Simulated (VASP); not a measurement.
K2TiF6, 9 atoms in the cell. Symmetry: P-3m1, No. 164, trigonal system. The conventional cell has a = 5.715 Å, b = 5.715 Å, c = 4.656 Å, α = 90.00°, β = 90.00°, γ = 120.00°. Ti (site symmetry -3m) has 6 F at 1.92 Å as nearest neighbours. Around K (site symmetry 3m) lie 12 F at 2.75 to 3.08 Å. F (site symmetry m) has 1 Ti at 1.92 Å as nearest neighbours. 

| Quantity | Value |
| --- | --- |
| Program | VASP 6.6.1 |
| Task | single point |
| Functional | PBE |
| Potentials or basis | VASP PAW PBE potentials, release 64 (Ti_sv, K_sv, F) |
| Cutoff | 520 eV |
| k mesh | 6 × 6 × 6 |
| Occupations | fermi-dirac, width 0.05 eV |
| Spin | no spin polarisation |
| Further INCAR settings | ALGO = Normal; EDIFF = 1e-07; NBANDS = 46 |

Potentials or basis: VASP PAW PBE potentials, release 64 (Ti_sv, K_sv, F).

The run is started by

```sh
$ cat potpaw_PBE.64/Ti_sv/POTCAR potpaw_PBE.64/K_sv/POTCAR potpaw_PBE.64/F/POTCAR > POTCAR
$ mpirun -np 1 vasp_std > vasp.out
```

Hardware: 1 thread of Intel(R) Xeon(R) 6975P-C (Granite Rapids), on a shared host.

Task: How long does it take, and how much memory?

Result: Run time: 2.1 min on 1 thread of Intel(R) Xeon(R) 6975P-C (Granite Rapids), with other jobs on the host, peak memory 0.36 GiB. Counts: scf iterations 17, k points 34.
